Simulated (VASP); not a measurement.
# Gap, carriers and strain in NiS2, part 2 of 9

Aim: the gap of NiS2, the masses at its band edges and their response to strain. The start is a computed cell from the Materials Project.

VASP 6.6.1, plane waves and PAW; the level of theory is named at each step.

Still holding for the runs below: This run has no spin polarisation, although Ni can carry a moment.

So far: Set-up; Relaxation of the atoms.

## Step 3: Bands on a dense mesh

Level of this step: PBEsol, no spin polarisation; plane waves and PAW (Ni, S) (VASP).

A dense even mesh and a path are solved together, since either alone can miss a band edge.

INCAR

```
SYSTEM = NiS2
PREC = Accurate
ENCUT = 400
EDIFF = 1E-06
NELM = 100
ISMEAR = 0
SIGMA = 0.02
LREAL = .FALSE.
ALGO = Normal
GGA = PS
NBANDS = 24
LORBIT = 11
LWAVE = .FALSE.
LCHARG = .FALSE.
KPAR = 4
ISIF = 2
```

POSCAR

```
NiS2
1.0
    1.6567357990      0.9565168600      6.1458200000
   -1.6567357990      0.9565168600      6.1458200000
    0.0000000000     -1.9130337190      6.1458200000
Ni S
1 2
Direct
    0.0000000000      0.0000000000      0.0000000000
    0.6043289796      0.6043289796      0.6043289796
    0.3956710204      0.3956710204      0.3956710204
```

KPOINTS

```
Automatic mesh
0
Gamma
14 14 14
0 0 0
```

KPOINTS_OPT

```
Line mode
24
Line-mode
Reciprocal
  0.00000000   0.00000000   0.00000000 GAMMA
  0.50000000   0.00000000   0.00000000 L

  0.50000000   0.00000000   0.00000000 L
  0.50000000   0.18281525  -0.18281525 B1

  0.81718475   0.50000000   0.18281525 B
  0.50000000   0.50000000   0.50000000 Z

  0.50000000   0.50000000   0.50000000 Z
  0.00000000   0.00000000   0.00000000 GAMMA

  0.00000000   0.00000000   0.00000000 GAMMA
  0.34140762   0.00000000  -0.34140762 X

  0.65859238   0.34140762   0.00000000 Q
  0.50000000   0.50000000   0.00000000 F

  0.50000000   0.50000000   0.00000000 F
  0.65859238   0.65859238   0.18281525 P1

  0.65859238   0.65859238   0.18281525 P1
  0.50000000   0.50000000   0.50000000 Z

  0.50000000   0.00000000   0.00000000 L
  0.81718475   0.34140762   0.34140762 P
```

PAW data sets: Ni and S (PBE family, release 64).

Launch:

```
$ mpirun -np 4 vasp_std
```

What it wrote:

```text
[banner, memory and clock lines left out]
running    4 mpi-ranks, on    1 nodes
 distrk:  each k-point on    1 cores,    4 groups
 distr:  one band on    1 cores,    1 groups

 POSCAR found type information on POSCAR NiS
 POSCAR found :  2 types and       3 ions
 [... a notice as in an earlier step ...]

 LDA part: xc-table for (Slater+PW92), standard interpolation
 POSCAR, INCAR and KPOINTS ok, starting setup
 FFT: planning ... GRIDC
 FFT: planning ... GRID_SOFT
 FFT: planning ... GRID
 WAVECAR not read
 entering main loop
       N       E                     dE             d eps       ncg     rms          rms(c)
DAV:   1     0.118618998206E+03    0.11862E+03   -0.79251E+03 13936   0.728E+02
DAV:   2    -0.806621590063E+01   -0.12669E+03   -0.11636E+03 15944   0.193E+02
DAV:   3    -0.187445628430E+02   -0.10678E+02   -0.10547E+02 17464   0.610E+01
DAV:   4    -0.189473239999E+02   -0.20276E+00   -0.20262E+00 16472   0.884E+00
DAV:   5    -0.189528713197E+02   -0.55473E-02   -0.55470E-02 18672   0.146E+00    0.205E+01
DAV:   6    -0.277132631069E+02   -0.87604E+01   -0.42585E+01 16400   0.132E+02    0.377E+01
DAV:   7    -0.167106299493E+02    0.11003E+02   -0.11318E+01 17728   0.689E+01    0.103E+01
DAV:   8    -0.158197109177E+02    0.89092E+00   -0.44607E+00 18712   0.388E+01    0.484E+00
DAV:   9    -0.157437104214E+02    0.76000E-01   -0.10447E+00 18384   0.152E+01    0.171E+00
DAV:  10    -0.157272639058E+02    0.16447E-01   -0.90995E-02 20416   0.306E+00    0.810E-01
DAV:  11    -0.157227457006E+02    0.45182E-02   -0.69971E-03 21296   0.123E+00    0.378E-01
DAV:  12    -0.157223381111E+02    0.40759E-03   -0.15227E-03 20712   0.306E-01    0.185E-01
DAV:  13    -0.157221708533E+02    0.16726E-03   -0.36307E-04 17320   0.342E-01    0.530E-02
DAV:  14    -0.157221818184E+02   -0.10965E-04   -0.91202E-05 18376   0.681E-02    0.107E-02
DAV:  15    -0.157221834900E+02   -0.16716E-05   -0.56228E-06 17640   0.149E-02    0.623E-03
DAV:  16    -0.157221837831E+02   -0.29311E-06   -0.44218E-07 14000   0.348E-03
   1 F= -.15722184E+02 E0= -.15722184E+02  d E =-.145462E-11
 Start KPOINTS_OPT (optional k-point list driver)
k-point batch [1-216\216]
       N       E                     dE             ncg
DAV:   1     0.277616014247E+05   -0.86656E+05    10392
DAV:   2     0.397717002247E+03   -0.27364E+05    11832
DAV:   3    -0.188374953541E+04   -0.22815E+04    13160
DAV:   4    -0.192769662568E+04   -0.43947E+02    12576
DAV:   5    -0.192896370715E+04   -0.12671E+01    14032
DAV:   6    -0.192902547164E+04   -0.61764E-01    14384
DAV:   7    -0.192902643232E+04   -0.96068E-03    14544
DAV:   8    -0.192902644551E+04   -0.13186E-04     9464
DAV:   9    -0.192902644620E+04   -0.69267E-06     9784
```

The job ended after 1.9 min (4 MPI ranks of Intel Xeon 6975P-C (Granite Rapids), shared host; peak memory 2.2 GiB; 7.6 min of CPU time).

OUTCAR, selected parts (step 3):

```text
The static configuration has the point symmetry D_3d.

 Found    288 irreducible k-points:

   k-points           NKPTS =    288   k-points in BZ     NKDIM =    288   number of bands    NBANDS=     24

   NELECT =      22.0000    total number of electrons

 E-fermi :   4.2641

 k-point     1 :       0.0000    0.0000    0.0000
  band No.  band energies     occupation
    ...
      7       1.4115      2.00000
      8       2.4776      2.00000
      9       3.8377      2.00000
     10       3.9743      2.00000
     11       3.9743      2.00000
     12       5.9236      0.00000
     13       5.9236      0.00000
     14      10.2120      0.00000
     15      10.2601      0.00000
     16      12.4273      0.00000
    ...

 k-point     2 :       0.0714    0.0000    0.0000
  band No.  band energies     occupation
    ...
      7       1.3728      2.00000
      8       2.4220      2.00000
      9       3.7077      2.00000
     10       3.9116      2.00000
     11       3.9356      2.00000
     12       5.6380      0.00000
     13       5.8753      0.00000
     14      10.4314      0.00000
     15      10.5605      0.00000
     16      12.2103      0.00000
    ...

  Total       -0.2245502     -0.2245502     -0.1534305      0.0000000     -0.0000000      0.0000000
  in kB       -6.1566877     -6.1566877     -4.2067352      0.0000000     -0.0000000      0.0000000
  external PRESSURE =      -5.5067035 kB  Pullay stress =       0.0000000 kB

 POSITION                                       TOTAL-FORCE (eV/Angst)
 -----------------------------------------------------------------------------------
      0.00000      0.00000      0.00000         0.000000     -0.000000     -0.000000
      0.00000      0.00000     11.14229         0.000000      0.000000      0.004038
      0.00000      0.00000      7.29517         0.000000     -0.000000     -0.004038
 -----------------------------------------------------------------------------------
    total drift:                               -0.000000      0.000000     -0.000000

  FREE ENERGIE OF THE ION-ELECTRON SYSTEM (eV)
  ---------------------------------------------------
  free  energy   TOTEN  =       -15.7221837831 eV

  energy  without entropy=      -15.7221837831  energy(sigma->0) =      -15.72218378

 total charge
# of ion       s       p       d       tot
------------------------------------------
    1        0.508   0.730   8.320   9.558
    2        1.365   2.252   0.000   3.617
    3        1.365   2.252   0.000   3.617
--------------------------------------------------
tot          3.238   5.233   8.320  16.791

[... 5 parts as in an earlier step ...]

[... 7 further parts left out ...]
```

This step gave:

* SCF cycles: 16
* bands: 24
* irreducible k-points: 288
* Fermi energy: 4.264 eV
* pressure: -0.5507 GPa
* least gap on mesh and path: 0.1776 eV
* least direct gap on mesh and path: 0.5253 eV
* valence top at k: 0.1039, 0, -0.1039
* conduction bottom at k: 0.3571, 0.3571, 0.1429
* least direct gap at k: 0.2857, 0.2857, 0.07143

The electronic bands at the labelled points (eV, zero at the valence-band top; v1 is the highest filled band, c1 the lowest empty one):

```tsv
point	v4	v3	v2	v1	c1	c2	c3	c4
Γ	-1.73	-0.37	-0.23	-0.23	1.72	1.72	6.01	6.06
0.48 of the way	-2.25	-1.44	-0.97	-0.52	0.65	1.49	5.90	7.16
L	-2.42	-2.40	-2.30	-2.06	1.30	1.48	4.79	6.46
0.48 of the way	-2.75	-2.45	-1.96	-1.60	0.62	1.15	5.80	8.05
B1	-3.20	-2.53	-1.69	-1.67	0.63	0.65	6.79	7.63
jump to B	-3.20	-2.53	-1.69	-1.67	0.63	0.65	6.79	7.63
0.52 of the way	-2.25	-1.40	-1.27	-0.80	0.73	0.83	6.50	7.32
Z	-1.54	-1.38	-0.19	-0.19	1.68	1.68	5.54	7.69
0.52 of the way	-1.70	-0.78	-0.21	-0.21	1.70	1.70	5.68	6.76
Γ	-1.73	-0.37	-0.23	-0.23	1.72	1.72	6.01	6.06
0.48 of the way	-2.32	-1.58	-1.49	-0.33	0.61	1.08	6.73	8.13
X	-3.22	-2.54	-1.73	-1.64	0.57	0.70	6.67	8.19
jump to Q	-3.22	-2.54	-1.73	-1.64	0.57	0.70	6.67	8.19
0.48 of the way	-2.67	-2.45	-1.73	-1.71	0.84	0.91	6.63	7.43
F	-2.44	-2.42	-2.13	-1.92	0.96	1.56	5.28	6.96
0.48 of the way	-2.44	-2.41	-2.13	-1.93	0.98	1.55	5.24	6.88
P1	-2.45	-2.37	-2.13	-1.98	1.05	1.54	5.10	6.73
0.52 of the way	-2.16	-1.21	-0.91	-0.90	0.26	1.51	6.23	6.56
Z	-1.54	-1.38	-0.19	-0.19	1.68	1.68	5.54	7.69
jump to L	-2.42	-2.40	-2.30	-2.06	1.30	1.48	4.79	6.46
0.52 of the way	-2.43	-2.41	-2.18	-2.08	1.22	1.50	4.86	6.60
P	-2.45	-2.37	-2.13	-1.98	1.05	1.54	5.10	6.73
```

Of the projections kept (Ni, S), the largest for each band there; the rest of the weight can lie on other orbitals:

```tsv
point	v4	v3	v2	v1	c1	c2	c3	c4
Γ	Ni 0.90	S 0.98	S 0.89	S 0.89	S 0.55	S 0.55	Ni 0.57	S 0.77
L	Ni 1.00	Ni 0.97	S 0.88	Ni 0.91	S 0.51	S 0.56	Ni 0.85	Ni 0.52
B1	S 0.68	Ni 1.00	Ni 0.85	Ni 0.82	Ni 0.52	S 0.52	Ni 0.81	Ni 0.58
B	S 0.68	Ni 1.00	Ni 0.85	Ni 0.82	Ni 0.52	S 0.52	Ni 0.81	Ni 0.58
Z	S 0.97	Ni 0.82	S 0.89	S 0.89	S 0.55	S 0.55	Ni 0.63	S 0.92
Γ	Ni 0.90	S 0.98	S 0.89	S 0.89	S 0.55	S 0.55	Ni 0.57	S 0.77
```

On this path the gap is indirect, 0.24 eV, with the valence top between Γ and X and the conduction bottom between Γ and X. The least direct gap is 0.65 eV.

## Step 4: Bands with spin-orbit coupling

This step: PBEsol, spin-orbit coupling, no spin polarisation; plane waves and PAW (Ni, S) (VASP 6.6.1).

Spin-orbit coupling can split and shift the band edges, more so for heavy elements, so the bands are solved again with spinors.

INCAR, as its differences from that of step 3:

```diff
@@ -10,3 +10,9 @@
 GGA = PS
-NBANDS = 24
+LNONCOLLINEAR = .TRUE.
+MAGMOM = 0 0 0 0 0 0 0 0 0
+NBANDS = 34
+GGA_COMPAT = .FALSE.
+LASPH = .TRUE.
+LSORBIT = .TRUE.
+LMAXMIX = 4
 LORBIT = 11
```

POSCAR is that of step 3.

KPOINTS

```
Automatic mesh
0
Gamma
10 10 10
0 0 0
```

KPOINTS_OPT, as its differences from that of step 3:

```diff
@@ -1,3 +1,3 @@
 Line mode
-24
+16
 Line-mode
```

Launch:

```
$ mpirun -np 4 vasp_ncl
```

What it wrote:

```text
[... set-up lines as in an earlier step ...]
 entering main loop
       N       E                     dE             d eps       ncg     rms          rms(c)
DAV:   1     0.151662863315E+03    0.15166E+03   -0.79475E+03  7888   0.105E+03
DAV:   2    -0.251514678950E+00   -0.15191E+03   -0.14135E+03  8472   0.271E+02
DAV:   3    -0.182698535119E+02   -0.18018E+02   -0.17376E+02  9356   0.103E+02
DAV:   4    -0.189437843314E+02   -0.67393E+00   -0.67076E+00  9972   0.219E+01
DAV:   5    -0.189689289191E+02   -0.25145E-01   -0.25133E-01 11372   0.417E+00    0.207E+01
DAV:   6    -0.271468842154E+02   -0.81780E+01   -0.47001E+01  9140   0.186E+02    0.390E+01
DAV:   7    -0.167766982416E+02    0.10370E+02   -0.14950E+01 10056   0.979E+01    0.118E+01
DAV:   8    -0.157548234792E+02    0.10219E+01   -0.61201E+00 11420   0.601E+01    0.488E+00
DAV:   9    -0.157540020451E+02    0.82143E-03   -0.18262E+00 11398   0.199E+01    0.176E+00
DAV:  10    -0.157531461980E+02    0.85585E-03   -0.88893E-02  9266   0.278E+00    0.120E+00
DAV:  11    -0.157484047935E+02    0.47414E-02   -0.76396E-03 11252   0.810E-01    0.533E-01
DAV:  12    -0.157475974236E+02    0.80737E-03   -0.99690E-04 11820   0.589E-01    0.268E-01
DAV:  13    -0.157475323559E+02    0.65068E-04   -0.18827E-04 11856   0.141E-01    0.204E-01
DAV:  14    -0.157474153694E+02    0.11699E-03   -0.40926E-04  9702   0.436E-01    0.237E-02
DAV:  15    -0.157474232220E+02   -0.78526E-05   -0.49297E-05  9664   0.561E-02    0.132E-02
DAV:  16    -0.157474239183E+02   -0.69625E-06   -0.14851E-06  8396   0.192E-02
   1 F= -.15747424E+02 E0= -.15747424E+02  d E =-.208281E-13  mag=     0.0000    -0.0000    -0.0000
 Start KPOINTS_OPT (optional k-point list driver)
k-point batch [1-116\144]
       N       E                     dE             ncg
DAV:   1     0.166542422280E+05   -0.38972E+05     7888
DAV:   2    -0.186498753930E+03   -0.16841E+05     8636
DAV:   3    -0.210616440570E+04   -0.19197E+04     9056
DAV:   4    -0.217338522514E+04   -0.67221E+02     9808
DAV:   5    -0.217570902036E+04   -0.23238E+01    11366
DAV:   6    -0.217576109821E+04   -0.52078E-01    10020
DAV:   7    -0.217576380603E+04   -0.27078E-02    12132
DAV:   8    -0.217576383427E+04   -0.28241E-04     8038
DAV:   9    -0.217576383620E+04   -0.19277E-05     6742
DAV:  10    -0.217576383633E+04   -0.13394E-06     6276
k-point batch [117-144\144]
       N       E                     dE             ncg
DAV:   1     0.464381949780E+05   -0.10325E+05     1904
DAV:   2     0.423389788942E+05   -0.40992E+04     2074
DAV:   3     0.418803541212E+05   -0.45862E+03     2314
DAV:   4     0.418649287567E+05   -0.15425E+02     2212
DAV:   5     0.418644114935E+05   -0.51726E+00     2822
DAV:   6     0.418644030319E+05   -0.84616E-02     2292
DAV:   7     0.418644025679E+05   -0.46401E-03     2942
DAV:   8     0.418644025616E+05   -0.63071E-05     1814
DAV:   9     0.418644025613E+05   -0.27096E-06     1542
```

Run time: 4.8 min. Hardware: 4 MPI ranks; peak memory 2.9 GiB; 19 min of CPU time.

Parts of OUTCAR (step 4):

```text
The static configuration has the point symmetry D_3d.

 Found    116 irreducible k-points:

   k-points           NKPTS =    116   k-points in BZ     NKDIM =    116   number of bands    NBANDS=     34

   NELECT =      22.0000    total number of electrons

 E-fermi :   4.2995

 k-point     1 :       0.0000    0.0000    0.0000
  band No.  band energies     occupation
    ...
     18       3.8178      1.00000
     19       3.9567      1.00000
     20       3.9567      1.00000
     21       4.0218      1.00000
     22       4.0218      1.00000
     23       5.9261      0.00000
     24       5.9261      0.00000
     25       5.9305      0.00000
     26       5.9305      0.00000
     27      10.2101      0.00000
    ...

 k-point     2 :       0.1000    0.0000    0.0000
  band No.  band energies     occupation
    ...
     18       3.5018      1.00000
     19       3.8496      1.00000
     20       3.8496      1.00000
     21       4.0250      1.00000
     22       4.0250      1.00000
     23       5.4093      0.00000
     24       5.4093      0.00000
     25       5.8435      0.00000
     26       5.8435      0.00000
     27      10.5527      0.00000
    ...

  Total       -0.1943207     -0.1943207     -0.1026545      0.0000000     -0.0000000      0.0000000
  in kB       -5.3278579     -5.3278579     -2.8145670      0.0000000     -0.0000000      0.0000000
  external PRESSURE =      -4.4900943 kB  Pullay stress =       0.0000000 kB

 POSITION                                       TOTAL-FORCE (eV/Angst)
 -----------------------------------------------------------------------------------
      0.00000      0.00000      0.00000         0.000000      0.000000     -0.000000
      0.00000      0.00000     11.14229        -0.000000     -0.000000     -0.007330
      0.00000      0.00000      7.29517        -0.000000      0.000000      0.007330
 -----------------------------------------------------------------------------------
    total drift:                               -0.000000      0.000000     -0.000000

  FREE ENERGIE OF THE ION-ELECTRON SYSTEM (eV)
  ---------------------------------------------------
  free  energy   TOTEN  =       -15.7474239183 eV

  energy  without entropy=      -15.7474239183  energy(sigma->0) =      -15.74742392

 Spin-Orbit-Coupling matrix elements
 Ion:    1  E_soc:     -0.0177042
 Ion:    2  E_soc:     -0.0016088
 Ion:    3  E_soc:     -0.0016088

 total charge
# of ion       s       p       d       tot
------------------------------------------
    1        0.508   0.730   8.318   9.557
    2        1.365   2.253   0.000   3.617
    3        1.365   2.253   0.000   3.617
--------------------------------------------------
tot          3.237   5.236   8.318  16.791

 magnetization (x)
# of ion       s       p       d       tot
------------------------------------------
    1        0.000  -0.000   0.000   0.000
    2       -0.000   0.000   0.000  -0.000
    3       -0.000   0.000   0.000  -0.000
--------------------------------------------------
tot         -0.000  -0.000   0.000  -0.000

 magnetization (y)
# of ion       s       p       d       tot
------------------------------------------
    1        0.000  -0.000   0.000  -0.000
    2        0.000   0.000   0.000   0.000
    3        0.000   0.000   0.000   0.000
--------------------------------------------------
tot          0.000  -0.000   0.000  -0.000

 magnetization (z)
# of ion       s       p       d       tot
------------------------------------------
    1        0.000   0.000   0.000   0.000
    2        0.000   0.000   0.000   0.000
    3        0.000   0.000   0.000   0.000
--------------------------------------------------
tot          0.000   0.000   0.000   0.000

[... 7 parts as in an earlier step ...]

[... 5 further parts left out ...]
```

LASPH is switched on together with spin-orbit coupling, so the change from the scalar run holds both.

Numbers from this step:

```yaml
bands: 34
irreducible_k_points: 116
free_energy_toten: -15.75 eV
fermi_energy: 4.300 eV
pressure: -0.4490 GPa
least_gap_on_mesh_and_path: 0.2412 eV
least_direct_gap_on_mesh_and_path: 0.4891 eV
valence_top_at_k: -0.1, 0.1, 0
conduction_bottom_at_k: 0.2504, 0, -0.2504
least_direct_gap_at_k: 0.2, 0.2, 0
```

The spin moment in the PAW sphere vanishes on all atoms.

On-site spin-orbit energy by atom:

```tsv
atom	on-site spin-orbit energy (eV)
Ni1	-0.0177
S2	-0.0016
S3	-0.0016
```

Electronic bands along the path, in eV, zero at the valence-band top; v1 is the highest filled band, c1 the lowest empty one:

```tsv
point	v4	v3	v2	v1	c1	c2	c3	c4
Γ	-0.25	-0.25	-0.18	-0.18	1.72	1.72	1.72	1.72
0.47 of the way	-0.94	-0.94	-0.46	-0.46	0.64	0.64	1.50	1.50
L	-2.30	-2.30	-2.06	-2.06	1.30	1.30	1.48	1.48
0.47 of the way	-1.98	-1.98	-1.61	-1.61	0.65	0.65	1.17	1.17
B1	-1.72	-1.72	-1.67	-1.67	0.63	0.63	0.66	0.66
jump to B	-1.72	-1.72	-1.67	-1.67	0.63	0.63	0.66	0.66
0.47 of the way	-1.43	-1.43	-0.83	-0.83	0.71	0.71	0.80	0.80
Z	-0.23	-0.23	-0.15	-0.15	1.68	1.68	1.68	1.68
0.53 of the way	-0.25	-0.25	-0.17	-0.17	1.70	1.70	1.71	1.71
Γ	-0.25	-0.25	-0.18	-0.18	1.72	1.72	1.72	1.72
0.47 of the way	-1.45	-1.45	-0.30	-0.30	0.65	0.65	1.06	1.06
X	-1.75	-1.75	-1.65	-1.65	0.58	0.58	0.70	0.70
jump to Q	-1.75	-1.75	-1.65	-1.65	0.58	0.58	0.70	0.70
0.47 of the way	-1.75	-1.75	-1.71	-1.71	0.83	0.83	0.92	0.92
F	-2.13	-2.13	-1.92	-1.92	0.97	0.97	1.56	1.56
0.47 of the way	-2.13	-2.13	-1.93	-1.93	0.99	0.99	1.56	1.56
P1	-2.13	-2.13	-1.97	-1.97	1.05	1.05	1.54	1.54
0.53 of the way	-0.93	-0.93	-0.85	-0.85	0.28	0.28	1.51	1.51
Z	-0.23	-0.23	-0.15	-0.15	1.68	1.68	1.68	1.68
jump to L	-2.30	-2.30	-2.06	-2.06	1.30	1.30	1.48	1.48
0.47 of the way	-2.20	-2.20	-2.07	-2.07	1.24	1.24	1.50	1.50
P	-2.13	-2.13	-1.97	-1.97	1.05	1.05	1.54	1.54
```

Of the projections kept (Ni, S), the largest for each band there; the rest of the weight can lie on other orbitals:

```tsv
point	v4	v3	v2	v1	c1	c2	c3	c4
Γ	S 0.90	S 0.90	S 0.89	S 0.89	S 0.55	S 0.55	S 0.54	S 0.54
L	S 0.88	S 0.88	Ni 0.91	Ni 0.91	Ni 0.50	Ni 0.50	S 0.56	S 0.56
B1	Ni 0.83	Ni 0.83	Ni 0.84	Ni 0.84	Ni 0.53	Ni 0.53	S 0.52	S 0.52
B	Ni 0.83	Ni 0.83	Ni 0.84	Ni 0.84	Ni 0.53	Ni 0.53	S 0.52	S 0.52
Z	S 0.89	S 0.89	S 0.89	S 0.89	S 0.55	S 0.55	S 0.54	S 0.54
Γ	S 0.90	S 0.90	S 0.89	S 0.89	S 0.55	S 0.55	S 0.54	S 0.54
```

(Continued in part 3 of 9.)

[Lines on the potential files, build, host, timing and source positions are cut from VASP's logs without a mark.]

[Logs are printed without paths, hosts, clocks, repeated set-up lines and the standing remarks that a program may print on its own settings, such as how far it seeks lower states.]

[Hosts, paths, dates, database ids (printed as entryN), source tags and the programs' standing remarks are cut or masked in the printed files.]

[In band tables of VASP the shares of atoms and orbitals are scaled to a sum of 1 inside the atoms' spheres.]
